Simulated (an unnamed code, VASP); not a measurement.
## TlBr in two plane-wave programs

Wanted: the spread between two codes on one cell, functional and k mesh. The cell comes out of the VASP series on this material, whose earlier steps may have relaxed, scaled or displaced it; both programs get it as it stands.

Method: plane waves, with VASP 6.6.1 beside it; zone-centre phonons at PBE, in the unnamed code.

## 1. Set-up

Symmetry: Pm-3m, No. 221, cubic system. The conventional cell has a = 3.980 Å, b = 3.980 Å, c = 3.980 Å, α = 90.00°, β = 90.00°, γ = 90.00°. Tl has 8 Br at 3.45 Å nearest. Nearest to Br lie 8 Tl at 3.45 Å. Farther neighbours and most contacts between anions are not listed.

As a file:

```cif
data_structure
_symmetry_space_group_name_H-M 'P 1'
_symmetry_Int_Tables_number 1
_cell_length_a 3.9800
_cell_length_b 3.9800
_cell_length_c 3.9800
_cell_angle_alpha 90.000
_cell_angle_beta 90.000
_cell_angle_gamma 90.000
_cell_volume 63.04
loop_
_atom_site_label
_atom_site_type_symbol
_atom_site_fract_x
_atom_site_fract_y
_atom_site_fract_z
_atom_site_occupancy
Tl1 Tl 0.00000 0.00000 0.00000 1
Br2 Br 0.50000 0.50000 0.50000 1
```

## 2. The unnamed code: zone-centre phonons, PBE

The unnamed code runs on its default PAW (the set named soft_2) files.

Second derivatives magnify differences that forces hide, and they need a tight electronic threshold.

Input file input.yaml:

```yaml
crystal:
  lattice:
    - [3.98, 0.0, 0.0]
    - [0.0, 3.98, 0.0]
    - [0.0, 0.0, 3.98]
  atoms:
    - { symbol: Tl, position: [0.0, 0.0, 0.0] }
    - { symbol: Br, position: [0.5, 0.5, 0.5] }
hamiltonian:
  xc: pbe
  pseudopotentials: { kind: paw }
kpoints:
  mp_grid: { grid: [10, 10, 10] }
scf:
  occupations: { method: fixed }
phonons:
  method: dfpt
  qpoints: [[0, 0, 0]]
  dielectric: true
  rigid_motions: translations
```

Run with:

```console
$ dft run input.yaml --threads 4 --pin off --max-ram 9216MiB --backend cpu --events-out ev --progress --plain --runs-dir out
```

Numbers of over 12 decimals in the logs are rounded to 6 here.

The program printed:

```text
Engine: dft, aarch64-unknown-linux-gnu
Pseudopotentials: kind: paw
Pseudopotential: Tl, paw, valence charge 13, recommended cutoff 420 eV (normal), Tl.paw
Pseudopotential: Br, paw, valence charge 7, recommended cutoff 420 eV (normal), Br.paw
Functional definition: PBE
  parameter kappa = 0.804
  parameter beta = 0.066725
  exchange = pbe_x(kappa = kappa, mu = beta*pi^2/3)
  correlation = pbe_c(beta = beta)
Crystal: 2 atoms, lattice volume = 63.045 Å³
Basis set: ecut = 420 eV, 1237 PW (Γ), exchange–correlation on 54×54×54 points (8 copies of the dense FFT grid, shifted against one another)
Bands: 14, of which v1, the nominal top of the filled ones, is band 10 counted from 1 (9 counted from 0)
Symmetry: 48 space group operations
k-points: 126 of 1000 (irreducible under 8 space group operations, time reversal used)
Non-local potential: Tl, projectors of the file, l = 0: 2, l = 1: 2, l = 2: 2, l = 3: 1
Non-local potential: Br, projectors of the file, l = 0: 2, l = 1: 2, l = 2: 2
PAW form: soft (Blöchl's): semilocal exchange-correlation on the pseudo side does not see the compensation charge
PAW one-centre angular grid: Tl, 590 points (default); XC on 64 Gauss nodes
PAW one-centre angular grid: Br, 110 points (default); XC on 64 Gauss nodes
Initial density: superposition of atomic densities (neutral atoms: chi_scale 0, normalization atom), corrected by the library's trained network
Initial wavefunctions: pseudopotential atomic-orbital guess
Functional: x = pbe(κ = 0.804, μ = 0.219515), c = pbe(β = 0.066725)
SCF iter   1: F=—  HF=-14228.994961 eV  |F-HF|=—  |Δ(HF+E_count)|=         —  Δρ=5.62e-4  dr2=3.20e-4  ethr=1.77e-3  ⟨swp⟩=4.9  Hψ=8069  notcnv=0  defer=232
preconditioner: auto → Resta (q_TF=auto, 2.253 Å⁻¹)  ε∞=3.6  [insulator: Δε(μ)=1.850 eV  Ē_g=13.034 eV  n_scr=18 (ndim 8)  ℏωp=20.9 eV  f_vac=0.000  ε∞_Penn≈3.6]
SCF iter   2: F=—  HF=-14228.994162 eV  |F-HF|=—  |Δ(HF+E_count)|=   7.98e-4  Δρ=6.76e-4  dr2=6.22e-4  ethr=1.60e-6  ⟨swp⟩=3.2  Hψ=5257  notcnv=0  defer=243
SCF iter   3: F=—  HF=-14228.994073 eV  |F-HF|=—  |Δ(HF+E_count)|=   8.95e-5  Δρ=4.80e-4  dr2=3.20e-4  ethr=1.60e-6  ⟨swp⟩=1.0  Hψ=1764  notcnv=0  defer=225
SCF iter   4: F=—  HF=-14228.994015 eV  |F-HF|=—  |Δ(HF+E_count)|=   5.80e-5  Δρ=3.87e-4  dr2=1.99e-4  ethr=1.60e-6  ⟨swp⟩=1.0  Hψ=1764  notcnv=0  defer=75
SCF iter   5: F=—  HF=-14228.994024 eV  |F-HF|=—  |Δ(HF+E_count)|=   9.21e-6  Δρ=2.40e-4  dr2=8.29e-5  ethr=9.97e-7  ⟨swp⟩=1.5  Hψ=1850  notcnv=0  defer=139
SCF iter   6: F=—  HF=-14228.994048 eV  |F-HF|=—  |Δ(HF+E_count)|=   2.45e-5  Δρ=3.29e-4  dr2=1.49e-4  ethr=4.15e-7  ⟨swp⟩=1.0  Hψ=1764  notcnv=0  defer=14
SCF iter   7: F=—  HF=-14228.994043 eV  |F-HF|=—  |Δ(HF+E_count)|=   5.07e-6  Δρ=3.10e-4  dr2=1.32e-4  ethr=4.15e-7  ⟨swp⟩=1.0  Hψ=1764  notcnv=0  defer=10
SCF iter   8: F=—  HF=-14228.994027 eV  |F-HF|=—  |Δ(HF+E_count)|=   1.65e-5  Δρ=2.40e-4  dr2=7.94e-5  ethr=4.15e-7  ⟨swp⟩=1.0  Hψ=1764  notcnv=0
SCF iter   9: F=—  HF=-14228.994023 eV  |F-HF|=—  |Δ(HF+E_count)|=   3.41e-6  Δρ=2.23e-4  dr2=6.91e-5  ethr=3.97e-7  ⟨swp⟩=1.0  Hψ=1764  notcnv=0
SCF iter  10: F=—  HF=-14228.994009 eV  |F-HF|=—  |Δ(HF+E_count)|=   1.43e-5  Δρ=1.74e-4  dr2=3.44e-5  ethr=3.45e-7  ⟨swp⟩=1.0  Hψ=1765  notcnv=0
SCF iter  11: F=—  HF=-14228.994003 eV  |F-HF|=—  |Δ(HF+E_count)|=   6.42e-6  Δρ=1.88e-5  dr2=1.76e-7  ethr=1.72e-7  ⟨swp⟩=2.0  Hψ=2151  notcnv=0
SCF iter  12: F=—  HF=-14228.994003 eV  |F-HF|=—  |Δ(HF+E_count)|=   1.23e-7  Δρ=8.06e-6  dr2=2.40e-8  ethr=8.81e-10  ⟨swp⟩=2.2  Hψ=3027  notcnv=0
SCF iter  13: F=—  HF=-14228.994003 eV  |F-HF|=—  |Δ(HF+E_count)|=   8.18e-8  Δρ=1.81e-6  dr2=2.78e-9  ethr=1.20e-10  ⟨swp⟩=2.0  Hψ=2874  notcnv=0
SCF iter  14: F=-14228.994003 eV  HF=-14228.994003 eV  |F-HF|=9.46e-11  |Δ(HF+E_count)|=   2.99e-9  Δρ=3.10e-7  dr2=4.53e-11  ethr=1.00e-12  ⟨swp⟩=6.5  Hψ=12252  notcnv=0
SCF 1 converged in 14 iterations: F = -14228.994003 eV  dr2 = 4.53e-11
  greatest PAW one-centre occupation: 0.967 electrons in one spin orbital (limit 2), on the Tl atom at site 0 (counted from 0), in its partial waves of l = 2
DFPT response loops at Γ: preconditioner auto → none (the input reference at scf.mixing.eps_inf says where Resta's filter doesn't serve); β = 0.50; Broyden in place of MSR1
── the response to a field inside a basis, on 10×10×10 k-points: an SCF that follows is theirs, and a resumed run solves both again ──
Bands: 11, of which v1, the nominal top of the filled ones, is band 10 counted from 1 (9 counted from 0)
k-points: 35 of 1000
Initial density: handed on by an earlier stage of this run
Initial wavefunctions: pseudopotential atomic-orbital guess (no wavefunctions were taken with the density)
Eigensolver: Dense (35 Hₖ)
SCF iter   1: F=—  HF=-14228.992571 eV  |F-HF|=—  |Δ(HF+E_count)|=         —  Δρ=4.80e-5  dr2=2.83e-7  ethr=1.00e-1
preconditioner: auto → Resta (q_TF=auto, 2.253 Å⁻¹)  ε∞=4.7  [insulator: Δε(μ)=2.301 eV  Ē_g=10.865 eV  n_scr=18 (ndim 8)  ℏωp=20.9 eV  f_vac=0.000  ε∞_Penn≈4.7]
SCF iter   2: F=-14228.992573 eV  HF=-14228.992572 eV  |F-HF|=5.17e-7  |Δ(HF+E_count)|=   1.26e-6  Δρ=2.51e-5  dr2=7.40e-8  ethr=1.41e-9
SCF 1 converged in 2 iterations: F = -14228.992573 eV  dr2 = 7.40e-8
DFPT response loops at Γ: mixed as the last ones told, above
SCF converged after 14 iterations
Free energy (F): -14228.994003 eV
Harris-Foulkes:  -14228.994003 eV  (|F-HF|=9.46e-11)
Internal energy: -14228.994003 eV  (E = F + TS)
E sigma→0 (E₀):  -14228.994003 eV
Fermi energy:    5.155448 eV
--- Per-component energies (eV) ---
  E_band       = -41.559028
  E_kinetic    = 464.728239
  E_local      = -1221.566122  (includes V_loc(G=0)·N_el)
  E_nonlocal   = 388.123862
  E_hartree    = 426.822247
  E_xc         = -495.611313
  E_vxc        = -245.783175  (∫ρ·V_xc dr)
  E_paw        = -12408.540318  (= ΣΔE_a)
  E_vpaw       = -280.706398  (= ΣTr[D̂ρ^β])
  E_aug_tail   = 0.000033  (compensation charges beyond the density's cutoff)
  E_ewald      = -1382.950630
  E_smearing   = -0.000000  (= −TS)
  E_closure    = -0.000000  (closes the sum)
  Σ components = -14228.994003   (vs F -14228.994003, Δ=0.00e0)
--- Band table (eV; the first three rows and the last of 126) ---
  k-point 0: bands = [... 6 lower, 0.5103, 3.8465, 3.8465, 3.8465, 12.1625, 12.1625, 12.3811, 12.3811]
  k-point 1: bands = [... 6 lower, 0.4218, 3.8897, 3.8897, 3.9008, 11.2336, 12.2250, 12.2384, 12.2384]
  k-point 2: bands = [... 6 lower, 0.1930, 4.0067, 4.0067, 4.0834, 9.9058, 11.8672, 11.8672, 12.4074]
  k-point 125: bands = [... 6 lower, 2.4097, 3.2294, 3.2294, 3.2294, 7.2950, 7.2950, 7.2950, 17.9620]
--- Phonons (Γ-DFPT): 2 representative perturbations + reference, on 126 of 1000 k-points (Σ response iterations 6) ---
  k mesh reduced under 8 symmetry operations, with k and −k counted as one. Each operation leaves every solved perturbation unchanged. A smaller set is not considered because the run solves the response to a homogeneous field
  ASR residual: 2.486e-4 → 0.000e0 eV/Å²; symmetrization residual: 5.090e-5 eV/Å²
  ASR residual per site (eV/Å²): 2.49e-4 8.50e-5
  Γ frequencies (cm⁻¹): 0.00 0.00 0.00 36.97 36.97 36.97
  ε∞ (high-frequency dielectric tensor):
        6.042715    -0.000000     0.000000
       -0.000000     6.042715     0.000000
        0.000000     0.000000     6.042715
  ε⁰ (static dielectric tensor: ions relaxed, cell fixed):
       50.259320    -0.000000     0.000000
       -0.000000    50.259320     0.000000
        0.000000     0.000000    50.259320
  ε⁰ − ε∞ (ionic part):
       44.216605    -0.000000     0.000000
       -0.000000    44.216605     0.000000
        0.000000     0.000000    44.216605
  softest optical mode at Γ: 36.97 cm⁻¹; the repairs (sum rule, projections) moved no ω² at Γ by more than (1.17 cm⁻¹)²
  Born effective charges Z* (e; rows j = field, columns β = displacement):
    site 0:
         2.10908    0.00000    0.00000
        -0.00000    2.10908    0.00000
         0.00000    0.00000    2.10908
    site 1:
        -2.10908   -0.00000    0.00000
         0.00000   -2.10908    0.00000
         0.00000   -0.00000   -2.10908
  Z* charge neutrality: 1.571e-3 e pre-enforcement
  solved inside a basis spanned on kpoints, on 10×10×10 k-points, its susceptibility summed on 14×14×14: ε∞ is read to err by 1.8e-2, Z* by 1.5e-2 e (field_mesh: kpoints solves on kpoints); Z* is corrected for what the basis lacks
  optical modes at Γ without the LO–TO term, one row a degenerate level:
      ω (cm⁻¹)  modes    IR ((D/Å)²/amu)
         36.97      3             5.3594
  optical modes at Γ + LO–TO along q̂ = [1.0000, 0.0000, 0.0000]:
      ω (cm⁻¹)  modes    IR ((D/Å)²/amu)
         36.97      2             3.5729
        106.62      1             1.7865
  optical modes at Γ + LO–TO along q̂ = [0.0000, 1.0000, 0.0000]:
      ω (cm⁻¹)  modes    IR ((D/Å)²/amu)
         36.97      2             3.5729
        106.62      1             1.7865
  optical modes at Γ + LO–TO along q̂ = [0.0000, 0.0000, 1.0000]:
      ω (cm⁻¹)  modes    IR ((D/Å)²/amu)
         36.97      2             3.5729
        106.62      1             1.7865
--- Phonons (arbitrary-q DFPT): 1 explicit q-point ---
  q = [0, 0, 0] (of the zone-centre solve; hermiticity 3.52e-4, symmetrization 5.23e-12): -0.00 0.00 0.00 36.97 36.97 36.97
  sum rule: each row above includes the acoustic sum rule's correction from the zone centre's row sums; it moved no ω² by more than (0.58 cm⁻¹)²
```

Elapsed: 26 s, on 4 threads of Arm Neoverse V1, shared host; peak memory 0.71 GiB.

The column dr2 measures how far the density is from self-consistency, as an energy; F and HF (Harris–Foulkes) agree once it is small.

(Part 1 of 2 ends here.)

[Lines on the potential files, build, host, timing and source positions are cut from VASP's logs without a mark.]

[Logs are printed without paths, hosts, clocks, repeated set-up lines and the standing remarks that a program may print on its own settings, such as how far it seeks lower states.]

[Hosts, paths, dates, database ids (printed as entryN), source tags and the programs' standing remarks are cut or masked in the printed files.]
